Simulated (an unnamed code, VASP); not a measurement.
**HfO2: VASP beside the unnamed code**

Wanted: the spread between two codes on one cell, functional and k mesh. The cell is taken from a series of runs on this material, whose earlier steps may have relaxed, scaled, displaced or heated it; both programs get it as it stands.

Program: the unnamed code. Level of theory: plane waves, with VASP 6.6.1 beside it; PBEsol. Results are calculated unless marked as measured.

## 1. The starting structure

The structure is cubic, space group Fm-3m (No. 225). The conventional cell has a = 5.044 Å, b = 5.044 Å, c = 5.044 Å, α = 90.00°, β = 90.00°, γ = 90.00°. Nearest to Hf lie 8 O at 2.18 Å. O has 4 Hf at 2.18 Å nearest. Farther neighbours and most contacts between anions are not listed.

## 2. The unnamed code: zone-centre phonons, PBEsol

The unnamed code runs on its default PAW (the set named soft_2) files.

Second derivatives magnify differences that forces hide, and they need a tight electronic threshold.

input.yaml reads:

```yaml
crystal:
  lattice:
    - [0.0, 2.5218796294, 2.5218796294]
    - [2.5218796294, 0.0, 2.5218796294]
    - [2.5218796294, 2.5218796294, 0.0]
  atoms:
    - { symbol: Hf, position: [0.0, 0.0, 0.0] }
    - { symbol: O, position: [0.25, 0.25, 0.25] }
    - { symbol: O, position: [0.75, 0.75, 0.75] }
kpoints:
  mp_grid: { grid: [8, 8, 8] }
hamiltonian:
  xc: pbesol
scf:
  occupations: { method: fixed }
output:
  eigenvalues: true
phonons:
  method: dfpt
  dielectric: true
  rigid_motions: translations
  qmesh: [4, 4, 4]
  temperatures: { t_max: 1000, t_step: 50 }
  qpath:
    path:
      - [[0.0, 0.0, 0.0], [0.5, 0.0, 0.5], [0.625, 0.25, 0.625]]
      - [[0.375, 0.375, 0.75], [0.0, 0.0, 0.0], [0.5, 0.5, 0.5], [0.5, 0.25, 0.75], [0.5, 0.0, 0.5]]
    npoints: 10
```

Started as:

```console
$ dft run input.yaml --threads 4 --pin off --max-ram 16384MiB --backend cpu --events-out ev --progress --plain --runs-dir out
```

Numbers of over 12 decimals in the logs are rounded to 6 here.

Output:

```text
Warning: phonons: the dynamical matrix that this run interpolates holds no multipole term above the dipole-dipole one, and a site of this crystal is no centre of inversion, so its interpolated transverse optical and acoustic branches and sound speeds can stay off near Gamma, and the density of states and the thermodynamics with them. What a run solves at a wave vector of phonons.qpoints, Gamma apart, where the deck admits one, is free of this, and under fd what a larger phonons.supercell samples
Engine: dft, aarch64-unknown-linux-gnu
Pseudopotentials: kind: paw
Pseudopotential: Hf, paw, valence charge 26, recommended cutoff 420 eV (normal), Hf.paw
Pseudopotential: O, paw, valence charge 6, recommended cutoff 420 eV (normal), O.paw
Functional definition: PBEsol
  exchange = pbesol_x
  correlation = pbesol_c
Crystal: 3 atoms, lattice volume = 32.078 Å³
Basis set: ecut = 420 eV, 609 PW (Γ), exchange–correlation on 48×48×48 points (8 copies of the dense FFT grid, shifted against one another)
Bands: 23, of which v1, the nominal top of the filled ones, is band 19 counted from 1 (18 counted from 0)
Symmetry: 48 space group operations
k-points: 95 of 512 (irreducible under 4 space group operations, time reversal used)
Non-local potential: Hf, projectors of the file, l = 0: 3, l = 1: 2, l = 2: 2, l = 3: 3
Non-local potential: O, projectors of the file, l = 0: 2, l = 1: 2, l = 2: 1
PAW form: soft (Blöchl's): semilocal exchange-correlation on the pseudo side does not see the compensation charge
PAW frozen core: Hf, regenerated for the run's functional, and the local potential with it (the file was generated under x = pbe(κ = 0.804, μ = 0.219515), c = pbe(β = 0.066725))
PAW frozen core: O, regenerated for the run's functional, and the local potential with it (the file was generated under x = pbe(κ = 0.804, μ = 0.219515), c = pbe(β = 0.066725))
PAW one-centre angular grid: Hf, 590 points (default); XC on 64 Gauss nodes
PAW one-centre angular grid: O, 110 points (default); XC on 64 Gauss nodes
Initial density: superposition of atomic densities (neutral atoms: chi_scale 0, normalization atom), corrected by the library's trained network
Initial wavefunctions: pseudopotential atomic-orbital guess
Functional: x = pbesol(κ = 0.804, μ = 0.123457), c = pbesol(β = 0.046)
SCF iter   1: F=—  HF=-16725.091933 eV  |F-HF|=—  |Δ(HF+E_count)|=         —  Δρ=1.70e-2  dr2=7.29e-2  ethr=1.77e-3  ⟨swp⟩=4.0  Hψ=7175  notcnv=0  defer=183
preconditioner: auto → none  [insulator: Δε(μ)=3.492 eV  Ē_g=18.200 eV  n_scr=14 (ndim 8)  ℏωp=39.3 eV  f_vac=0.061  ε∞_Penn≈5.7]
SCF iter   2: F=—  HF=-16725.080620 eV  |F-HF|=—  |Δ(HF+E_count)|=   1.13e-2  Δρ=1.02e-2  dr2=2.74e-2  ethr=1.92e-4  ⟨swp⟩=2.0  Hψ=4555  notcnv=0  defer=190
SCF iter   3: F=—  HF=-16725.073150 eV  |F-HF|=—  |Δ(HF+E_count)|=   7.47e-3  Δρ=1.34e-3  dr2=2.35e-4  ethr=7.20e-5  ⟨swp⟩=2.0  Hψ=3723  notcnv=0  defer=190
SCF iter   4: F=—  HF=-16725.073243 eV  |F-HF|=—  |Δ(HF+E_count)|=   9.31e-5  Δρ=5.37e-4  dr2=2.79e-5  ethr=6.19e-7  ⟨swp⟩=2.7  Hψ=3995  notcnv=0  defer=188
SCF iter   5: F=—  HF=-16725.073272 eV  |F-HF|=—  |Δ(HF+E_count)|=   2.94e-5  Δρ=1.21e-4  dr2=1.42e-6  ethr=7.35e-8  ⟨swp⟩=2.7  Hψ=4141  notcnv=0
SCF iter   6: F=—  HF=-16725.073272 eV  |F-HF|=—  |Δ(HF+E_count)|=   3.38e-7  Δρ=7.44e-6  dr2=8.19e-9  ethr=3.74e-9  ⟨swp⟩=2.3  Hψ=3559  notcnv=0
SCF iter   7: F=-16725.073272 eV  HF=-16725.073272 eV  |F-HF|=1.38e-10  |Δ(HF+E_count)|=   6.19e-9  Δρ=6.59e-7  dr2=7.52e-11  ethr=1.00e-12  ⟨swp⟩=7.0  Hψ=15422  notcnv=0
SCF 1 converged in 7 iterations: F = -16725.073272 eV  dr2 = 7.52e-11
  greatest PAW one-centre occupation: 0.999 electrons in one spin orbital (limit 2), on the Hf atom at site 0 (counted from 0), in its partial waves of l = 3
DFPT response loops at Γ: preconditioner auto → none (the input reference at scf.mixing.eps_inf says where Resta's filter doesn't serve); β = 0.50; Broyden in place of MSR1
NSCF: frozen V_eff on 29 k-points
NSCF: frozen V_eff on 576 k-points
DFPT response loops at q = (0, 0, 0.25) (fractional): mixed as the last ones told, above
NSCF: frozen V_eff on 300 k-points
DFPT response loops at q = (0, 0, -0.5) (fractional): preconditioner auto → Resta (q_TF=auto, 2.806 Å⁻¹)  ε∞=4.0 (no band partly filled); β = 1.00, the filter's whole step (`scf.mixing.beta` (0.50) is not read by the response loops at its default; to damp them type it under 1.00, their step now; it binds the ground state too); Broyden in place of MSR1
NSCF: frozen V_eff on 328 k-points
DFPT response loops at q = (0, 0.25, 0.25) (fractional): preconditioner auto → none (the input reference at scf.mixing.eps_inf says where Resta's filter doesn't serve); β = 0.50; Broyden in place of MSR1
NSCF: frozen V_eff on 1024 k-points
DFPT response loops at q = (0, 0.25, -0.5) (fractional): preconditioner auto → Resta (q_TF=auto, 2.806 Å⁻¹)  ε∞=4.0 (no band partly filled); β = 1.00, the filter's whole step (`scf.mixing.beta` (0.50) is not read by the response loops at its default; to damp them type it under 1.00, their step now; it binds the ground state too); Broyden in place of MSR1
NSCF: frozen V_eff on 576 k-points
[...]
E_ewald      = -5721.799284
  E_core_change = 1.321667  (= ΣΔE_core)
  E_smearing   = -0.000000  (= −TS)
  E_closure    = 0.000000  (closes the sum)
  Σ components = -16725.073272   (vs F -16725.073272, Δ=0.00e0)
--- Band table (eV; the first three rows and the last of 95) ---
  k-point 0: bands = [... 15 lower, 10.6740, 15.5938, 15.5938, 15.5938, 20.0338, 20.0338, 21.9392, 26.8378]
  k-point 1: bands = [... 15 lower, 11.1271, 15.1218, 15.2915, 15.2915, 20.3409, 20.3409, 22.5538, 26.0915]
  k-point 2: bands = [... 15 lower, 12.1560, 14.1869, 14.7523, 14.7523, 20.7952, 20.7952, 23.1946, 25.5252]
  k-point 94: bands = [... 15 lower, 13.5694, 13.5694, 14.7384, 16.0126, 20.9981, 21.3643, 23.3916, 23.3916]
--- Phonons (Γ-DFPT): 2 representative perturbations + reference, on 95 of 512 k-points (Σ response iterations 8) ---
  k mesh reduced under 4 symmetry operations, with k and −k counted as one. Each operation leaves every solved perturbation unchanged. A smaller set is not considered because the run solves the response to a homogeneous field
  ASR residual: 1.596e-4 → 0.000e0 eV/Å²; symmetrization residual: 1.017e-6 eV/Å²
  ASR residual per site (eV/Å²): 8.38e-5 1.60e-4 1.60e-4
  Γ frequencies (cm⁻¹): 0.00 0.00 0.00 236.00 236.00 236.00 579.97 579.97 579.97
  ε∞ (high-frequency dielectric tensor):
        5.378339     0.000000    -0.000000
        0.000000     5.378339     0.000000
        0.000000     0.000000     5.378339
  ε⁰ (static dielectric tensor: ions relaxed, cell fixed):
       36.774049     0.000000    -0.000000
        0.000000    36.774049    -0.000000
       -0.000000    -0.000000    36.774049
  ε⁰ − ε∞ (ionic part):
       31.395710     0.000000    -0.000000
        0.000000    31.395710    -0.000000
       -0.000000    -0.000000    31.395710
  softest optical mode at Γ: 236.00 cm⁻¹; the repairs (sum rule, projections) moved no ω² at Γ by more than (1.69 cm⁻¹)²
  Born effective charges Z* (e; rows j = field, columns β = displacement):
    site 0:
         5.56153   -0.00000    0.00000
         0.00000    5.56153    0.00000
         0.00000   -0.00000    5.56153
    site 1:
        -2.78077    0.00000   -0.00000
        -0.00000   -2.78077   -0.00000
         0.00000    0.00000   -2.78077
    site 2:
        -2.78077    0.00000   -0.00000
        -0.00000   -2.78077   -0.00000
         0.00000    0.00000   -2.78077
  Z* charge neutrality: 3.496e-5 e pre-enforcement
  k-mesh period / interband length: 28.5 Å / 1.37 Å = 20.90 at k = (0.0000, 0.0000, 0.0000), direct gap 4.440 eV — 14 or more, which is no proof of convergence
  optical modes at Γ without the LO–TO term, one row a degenerate level:
      ω (cm⁻¹)  modes    IR ((D/Å)²/amu)
        236.00      3            78.8977
        579.97      3             0.0000
  optical modes at Γ + LO–TO along q̂ = [1.0000, 0.0000, 0.0000]:
      ω (cm⁻¹)  modes    IR ((D/Å)²/amu)
        236.00      2            52.5985
        579.97      3             0.0000
        617.11      1            26.2992
  optical modes at Γ + LO–TO along q̂ = [0.0000, 1.0000, 0.0000]:
      ω (cm⁻¹)  modes    IR ((D/Å)²/amu)
        236.00      2            52.5985
        579.97      3             0.0000
        617.11      1            26.2992
  optical modes at Γ + LO–TO along q̂ = [0.0000, 0.0000, 1.0000]:
      ω (cm⁻¹)  modes    IR ((D/Å)²/amu)
        236.00      2            52.5985
        579.97      3             0.0000
        617.11      1            26.2992
--- Phonons (arbitrary-q DFPT): 8 irreducible q on the 4×4×4 mesh ---
  q = [0.0000, 0.0000, 0.0000] (star 1, of the zone-centre solve; hermiticity 1.59e-7, symmetrization 1.06e-8): -0.00 0.00 0.00 236.00 236.00 236.00 579.97 579.97 579.97
  q = [0.0000, 0.0000, 0.2500] (star 8, 2 solved perturbations on 288 of 512 k-point pairs; hermiticity 4.78e-8, symmetrization 6.19e-9): 77.01 77.01 146.55 320.01 320.01 537.30 555.28 555.28 605.56
  q = [0.0000, 0.0000, -0.5000] (star 4, 2 solved perturbations on 150 of 512 k-point pairs; hermiticity 5.03e-6, symmetrization 4.93e-6): 88.23 88.23 192.81 402.83 402.83 499.66 515.57 515.57 588.64
  q = [0.0000, 0.2500, 0.2500] (star 6, 4 solved perturbations in 528 linear systems a pass and spin channel, the states on 164 of 512 k-point pairs; hermiticity 5.73e-8, symmetrization 4.45e-8): 75.53 75.53 197.27 251.46 251.46 432.53 574.52 574.52 653.66
  q = [0.0000, 0.2500, -0.5000] (star 24, 4 solved perturbations in 1600 linear systems a pass and spin channel, the states on 512 of 512 k-point pairs; hermiticity 4.05e-8, symmetrization 1.75e-8): 91.90 124.39 190.61 264.89 343.83 350.73 542.81 567.82 654.97
  q = [0.0000, 0.2500, -0.2500] (star 12, 4 solved perturbations in 904 linear systems a pass and spin channel, the states on 288 of 512 k-point pairs; hermiticity 7.31e-6, symmetrization 3.65e-6): 89.22 118.38 190.36 220.20 424.45 455.21 477.73 583.43 629.74
  q = [0.0000, -0.5000, -0.5000] (star 3, 4 solved perturbations in 308 linear systems a pass and spin channel, the states on 95 of 512 k-point pairs; hermiticity 1.54e-7, symmetrization 8.47e-8): -221.02 96.54 96.54 254.56 307.63 307.63 560.30 560.30 690.90
  q = [0.2500, -0.5000, -0.2500] (star 6, 4 solved perturbations in 502 linear systems a pass and spin channel, the states on 164 of 512 k-point pairs; hermiticity 6.61e-6, symmetrization 3.17e-6): -33.43 100.05 185.85 185.85 238.44 463.87 463.87 601.72 663.93
  sum rule: each row above includes the acoustic sum rule's correction from the zone centre's row sums; it moved no ω² by more than (1.65 cm⁻¹)²
  mesh force constants: q→R imaginary residual 5.83e-18; ASR residual 1.596e-4 → 0.000e0 eV/Å²; symmetrization residual 1.243e-14 eV/Å²
  interpolated dispersion: 63 rows × 9 modes
  density of states and harmonic sums: on the 24×24×24 q-mesh, interpolated from the force constants of a 4×4×4 supercell (with the dipole–dipole term)
  largest difference from the sums on the solved wave vectors: F 2.15e-2 eV, S 2.86e-5 and C_V 7.74e-6 eV/K
  zero-point energy: 0.193277 eV/cell   skipped modes (ω ≤ 0): 54, of them read as no rigid motion or as one in doubt: 51 (1.057e-1 modes/cell left out, lowest -221.02 cm⁻¹)   left out of the sums: 1.18e-2 of the cell's modes: C_V's classical limit lies that fraction below 3 k_B per atom; for a crystal, a wire or a layer, F and S can be off by more, and a phonons.interpolated_qmesh denser along its periods is the remedy for the sampling
[key lines of the parts left out:]
SCF converged after 7 iterations
Free energy (F): -16725.073272 eV
Fermi energy:    16.227221 eV
```

Wall time 3.3 min (4 threads of Arm Neoverse N1, shared host); peak memory 1.3 GiB.

(Continued in part 2 of 3.)

[Lines on the potential files, build, host, timing and source positions are cut from VASP's logs without a mark.]

[Logs are printed without paths, hosts, clocks, repeated set-up lines and the standing remarks that a program may print on its own settings, such as how far it seeks lower states.]

[Hosts, paths, dates, database ids (printed as entryN), source tags and the programs' standing remarks are cut or masked in the printed files.]

[VASP runs that did not converge can be left out without a line of their own.]
